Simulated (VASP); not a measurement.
# LiMnF3 (Cmcm) in VASP: electric field gradients with PBEsol+U

Aim: the electric field gradients of LiMnF3 with PBEsol+U.

Program: VASP 6.6.1. These are calculated values, not measurements. Logs are shortened: lines on timing, memory, paths and dates and some standing lists are left out, and cuts for length are marked.

### 1 The cell of the first run

The structure is orthorhombic, space group Cmcm (No. 63). The conventional cell has a = 3.029 Å, b = 9.661 Å, c = 7.107 Å, α = 90.00°, β = 90.00°, γ = 90.00°. Mn (site symmetry m2m) has 8 F at 2.14 to 2.47 Å within 2.8 Å. Within 2.6 Å of F (site symmetry m2m) lie 2 Li at 1.98 Å and 2 Mn at 2.14 Å. Within 3.1 Å of F (site symmetry m) lie 2 Li at 2.11 Å and 3 Mn at 2.25 to 2.47 Å and 11 F at 2.58 to 3.03 Å. Within 2.6 Å of Li (site symmetry 2/m) lie 6 F at 1.98 to 2.11 Å.

### 2 Electric field gradients, PBEsol+U, collinear spin, ferromagnetic start

INCAR reads:

```
SYSTEM = LiMnF3
ALGO = Normal ; EDIFF = 1E-8
ENCUT = 520 ; GGA = PS
ISIF = 2 ; ISMEAR = -1
ISPIN = 2 ; LASPH = .TRUE.
LCHARG = .FALSE. ; LDAU = .TRUE.
LDAUJ = 0 0 0 ; LDAUL = 2 -1 -1
LDAUPRINT = 1 ; LDAUTYPE = 2
LDAUU = 5 0 0 ; LEFG = .TRUE.
LMAXMIX = 4 ; LORBIT = 11
LREAL = .FALSE. ; LWAVE = .FALSE.
MAGMOM = 4.3 4.3 0 0 0 0 0 0 0 0 ; NBANDS = 52
NELM = 150 ; PREC = Accurate
SIGMA = 0.02
```

KPOINTS reads:

```
k-points
0
G
  7 7 3
  0 0 0
```

POSCAR reads:

```
LiMnF3
1.0
    1.5145920000     -4.8303100000      0.0000000000
    1.5145920000      4.8303100000      0.0000000000
    0.0000000000      0.0000000000      7.1069680000
Mn F Li
2 6 2
Direct
    0.2531082223      0.7468917777      0.7500000000
    0.7468917777      0.2531082223      0.2500000000
    0.0908255718      0.9091744282      0.2500000000
    0.3561118623      0.6438881377      0.0687482499
    0.3561118623      0.6438881377      0.4312517501
    0.6438881377      0.3561118623      0.9312517501
    0.9091744282      0.0908255718      0.7500000000
    0.6438881377      0.3561118623      0.5687482499
    0.0000000000      0.0000000000      0.5000000000
    0.0000000000      0.0000000000      0.0000000000
```

Potentials or basis: VASP PAW PBE potentials, release 64 (Mn_pv, F, Li_sv).

On the command line:

```sh
$ cat potpaw_PBE.64/Mn_pv/POTCAR potpaw_PBE.64/F/POTCAR potpaw_PBE.64/Li_sv/POTCAR > POTCAR
$ mpirun -np 1 vasp_std > vasp.out
```

OUTCAR:

```text
SYSTEM = LiMnF3
   EDIFF = 1E-8
   ENCUT = 520
   GGA = PS
   ISIF = 2
   ISMEAR = -1
   ISPIN = 2
   LASPH = .TRUE.
   LORBIT = 11
   LREAL = .FALSE.
   NELM = 150
   PREC = Accurate

 ion  position               nearest neighbor table
   1  0.253  0.747  0.750-   7 2.14   7 2.14   8 2.25   6 2.25   6 2.25   8 2.25   5 2.47   4 2.47

   2  0.747  0.253  0.250-   3 2.14   3 2.14   4 2.25   4 2.25   5 2.25   5 2.25   8 2.47   6 2.47

   3  0.091  0.909  0.250-   9 1.98  10 1.98   2 2.14   2 2.14
   4  0.356  0.644  0.069-  10 2.11  10 2.11   2 2.25   2 2.25   1 2.47
   5  0.356  0.644  0.431-   9 2.11   9 2.11   2 2.25   2 2.25   1 2.47
   6  0.644  0.356  0.931-  10 2.11  10 2.11   1 2.25   1 2.25   2 2.47
   7  0.909  0.091  0.750-   9 1.98  10 1.98   1 2.14   1 2.14
   8  0.644  0.356  0.569-   9 2.11   9 2.11   1 2.25   1 2.25   2 2.47
   9  0.000  0.000  0.500-   3 1.98   7 1.98   8 2.11   5 2.11   8 2.11   5 2.11
  10  0.000  0.000  0.000-   3 1.98   7 1.98   6 2.11   4 2.11   6 2.11   4 2.11

  LATTYP: Found a base centered orthorhombic cell.
 ALAT       =     3.0291840000
 B/A-ratio  =     3.1891823012
 C/A-ratio  =     2.3461658321

  Lattice vectors:

 A1 = (   1.5145920000,  -4.8303100000,   0.0000000000)
 A2 = (   1.5145920000,   4.8303100000,   0.0000000000)
 A3 = (   0.0000000000,   0.0000000000,   7.1069680000)

Analysis of symmetry for initial positions (statically):
=====================================================================
 Subroutine PRICEL returns:
 Original cell was already a primitive cell.

 Routine SETGRP: Setting up the symmetry group for a
 base centered orthorhombic supercell.

 Subroutine GETGRP returns: Found  8 space group operations
 (whereof  4 operations were pure point group operations)
 out of a pool of  8 trial point group operations.

The static configuration has the point symmetry C_2h.
 The point group associated with its full space group is D_2h.

Analysis of symmetry for dynamics (positions and initial velocities):
=====================================================================
 Subroutine PRICEL returns:
 Original cell was already a primitive cell.

 Routine SETGRP: Setting up the symmetry group for a
 base centered orthorhombic supercell.
[... 2794 lines left out ...]
      1.51459      1.39005      0.48859        -0.000000      0.013843     -0.018645
      1.51459      1.39005      3.06489        -0.000000      0.013843      0.018645
      1.51459     -1.39005      6.61838        -0.000000     -0.013843      0.018645
      1.51459     -3.95288      5.33023        -0.000000      0.009589      0.000000
      1.51459     -1.39005      4.04208        -0.000000     -0.013843     -0.018645
      0.00000      0.00000      3.55348        -0.000000     -0.000000      0.000000
      0.00000      0.00000      0.00000         0.000000     -0.000000      0.000000
 -----------------------------------------------------------------------------------
    total drift:                               -0.000000      0.000000      0.000000

  FREE ENERGIE OF THE ION-ELECTRON SYSTEM (eV)
  ---------------------------------------------------
  free  energy   TOTEN  =       -58.0039248145 eV

  energy  without entropy=      -58.0039248145  energy(sigma->0) =      -58.00392481

 Electric field gradients (V/A^2)
---------------------------------------------------------------------
 ion       V_xx      V_yy      V_zz      V_xy      V_xz      V_yz
---------------------------------------------------------------------
   1     -22.278     3.255    19.023     0.000    -0.000    -0.000
   2     -22.278     3.255    19.023    -0.000    -0.000    -0.000
   3       3.271    23.194   -26.465    -0.000     0.000     0.000
   4      21.524   -16.991    -4.532     0.000    -0.000    25.106
   5      21.524   -16.991    -4.532    -0.000    -0.000   -25.106
   6      21.524   -16.991    -4.532     0.000     0.000    25.106
   7       3.271    23.194   -26.465    -0.000    -0.000     0.000
   8      21.524   -16.991    -4.532    -0.000    -0.000   -25.106
   9      -0.211     0.348    -0.137    -0.000    -0.000    -0.637
  10      -0.211     0.348    -0.137     0.000     0.000     0.637
---------------------------------------------------------------------

 Electric field gradients after diagonalization (V/A^2)
 (convention: |V_zz| > |V_xx| > |V_yy|)
----------------------------------------------------------------------
 ion       V_xx      V_yy      V_zz     asymmetry (V_yy - V_xx)/ V_zz
----------------------------------------------------------------------
   1      19.023     3.255   -22.278       0.708
   2      19.023     3.255   -22.278       0.708
   3      23.194     3.271   -26.465       0.753
   4      21.524    15.105   -36.629       0.175
   5      21.524    15.105   -36.629       0.175
   6      21.524    15.105   -36.629       0.175
   7      23.194     3.271   -26.465       0.753
   8      21.524    15.105   -36.629       0.175
   9      -0.576    -0.211     0.787       0.464
  10      -0.576    -0.211     0.787       0.464
----------------------------------------------------------------------

           NMR quadrupolar parameters

 Cq : quadrupolar parameter    Cq=e*Q*V_zz/h
 eta: asymmetry parameters     (V_yy - V_xx)/ V_zz
 Q  : nuclear electric quadrupole moment in mb (millibarn)
----------------------------------------------------------------------
 ion       Cq(MHz)       eta       Q (mb)
----------------------------------------------------------------------
   1      -0.054       0.708       1.000
   2      -0.054       0.708       1.000
   3      -0.064       0.753       1.000
   4      -0.089       0.175       1.000
   5      -0.089       0.175       1.000
   6      -0.089       0.175       1.000
   7      -0.064       0.753       1.000
   8      -0.089       0.175       1.000
   9       0.002       0.464       1.000
  10       0.002       0.464       1.000
----------------------------------------------------------------------

 total charge

# of ion       s       p       d       tot
------------------------------------------
    1        0.155   6.131   4.925  11.212
    2        0.155   6.131   4.925  11.212
    3        1.731   4.373   0.000   6.104
    4        1.731   4.352   0.000   6.083
    5        1.731   4.352   0.000   6.083
    6        1.731   4.352   0.000   6.083
    7        1.731   4.373   0.000   6.104
    8        1.731   4.352   0.000   6.083
    9        2.011   0.043   0.000   2.054
   10        2.011   0.043   0.000   2.054
--------------------------------------------------
tot         14.719  38.503   9.851  63.073

 magnetization (x)

# of ion       s       p       d       tot
------------------------------------------
    1        0.021   0.020   4.661   4.701
    2        0.021   0.020   4.661   4.701
    3        0.003   0.031   0.000   0.034
    4        0.004   0.028   0.000   0.032
    5        0.004   0.028   0.000   0.032
    6        0.004   0.028   0.000   0.032
    7        0.003   0.031   0.000   0.034
    8        0.004   0.028   0.000   0.032
    9        0.000   0.001   0.000   0.001
   10        0.000   0.001   0.000   0.001
--------------------------------------------------
tot          0.064   0.216   9.322   9.602
```

stdout:

```text
POSCAR found type information on POSCAR MnF Li
 POSCAR found :  3 types and      10 ions
 scaLAPACK will be used
 -----------------------------------------------------------------------------
|                                                                             |
|                                                                             |
|     You enforced a specific xc type in the INCAR file but a different       |
|     I HOPE YOU KNOW WHAT YOU ARE DOING!                                     |
|                                                                             |
 -----------------------------------------------------------------------------

 LDA part: xc-table for (Slater+PW92), standard interpolation
 POSCAR, INCAR and KPOINTS ok, starting setup
 FFT: planning ... GRIDC
 FFT: planning ... GRID_SOFT
 FFT: planning ... GRID
 WAVECAR not read
 entering main loop
ion   1

ion   2

ion   3

ion   4

ion   5

ion   6

ion   7

ion   8

ion   9

ion  10
```

Wall time 6.9 min (1 thread of Intel Xeon Platinum 8488C (Sapphire Rapids), shared host); peak memory 0.49 GiB.

What came out:

```
Free energy                                           : -58.0039 eV
Largest force                                         : 0.023 eV/Å
Band gap on the k mesh                                : 4.40 eV (least direct gap 4.51 eV)
Net moment                                            : 10.00 μB per cell
Site moments                                          : Mn +4.70; F +0.03; Li +0.00 μB
Largest electric field gradient by atom               : Mn -22.3; F -26.5, -36.6 (each value once); Li +0.8 V/Å²
Valence electrons inside the program's atomic spheres : Mn 11.21; F 6.10, 6.08 (each value once); Li 2.05
```

Forces on the atoms (eV/Å):
```
Mn   0.000  0.002  0.000
Mn   0.000 -0.002  0.000
F    0.000 -0.010  0.000
F    0.000  0.014 -0.019
F    0.000  0.014  0.019
F    0.000 -0.014  0.019
F    0.000  0.010  0.000
F    0.000 -0.014 -0.019
Li   0.000  0.000  0.000
Li   0.000  0.000  0.000
```

Levels at points of the mesh, in eV from the valence-band top:
Spin up:
```tsv
k point	band 39	band 40	band 41	band 42	band 43	band 44	band 45	band 46
(0.00, 0.00, 0.00)	-0.47	-0.46	-0.19	-0.11	4.40	6.95	9.15	9.42
```
Spin down:
| k point | band 28 | band 29 | band 30 | band 31 | band 32 | band 33 | band 34 | band 35 | band 36 | band 37 |
| --- | --- | --- | --- | --- | --- | --- | --- | --- | --- | --- |
| (0.00, 0.00, 0.00) | -1.74 | -1.65 | -1.46 | -1.43 | -1.11 | 5.34 | 6.23 | 6.45 | 6.74 | 6.77 |

Electric field gradients, principal values (V/Å²):
```csv
atom,least,middle,greatest (by size)
1 Mn,3.255,19.023,-22.278
2 Mn,3.255,19.023,-22.278
3 F,3.271,23.194,-26.465
4 F,15.105,21.524,-36.629
5 F,15.105,21.524,-36.629
6 F,15.105,21.524,-36.629
7 F,3.271,23.194,-26.465
8 F,15.105,21.524,-36.629
9 Li,-0.211,-0.576,0.787
10 Li,-0.211,-0.576,0.787
```

Eigenvalues of the final occupation matrices:
```csv
site,spin,trace,eigenvalues
site 1 d,1,4.81,0.95 0.96 0.96 0.96 0.98
site 1 d,2,0.14,0.01 0.02 0.02 0.03 0.05
site 2 d,1,4.81,0.95 0.96 0.96 0.96 0.98
site 2 d,2,0.14,0.01 0.02 0.02 0.03 0.05
```

Caveat: without QUAD_EFG the Cq values of the log hold for a quadrupole moment of 1 mb, not for the nuclei; the PAW data sets were made with another functional, which shifts forces and pressure a little; the run started ferromagnetic, and an antiferromagnetic order may lie lower in energy.
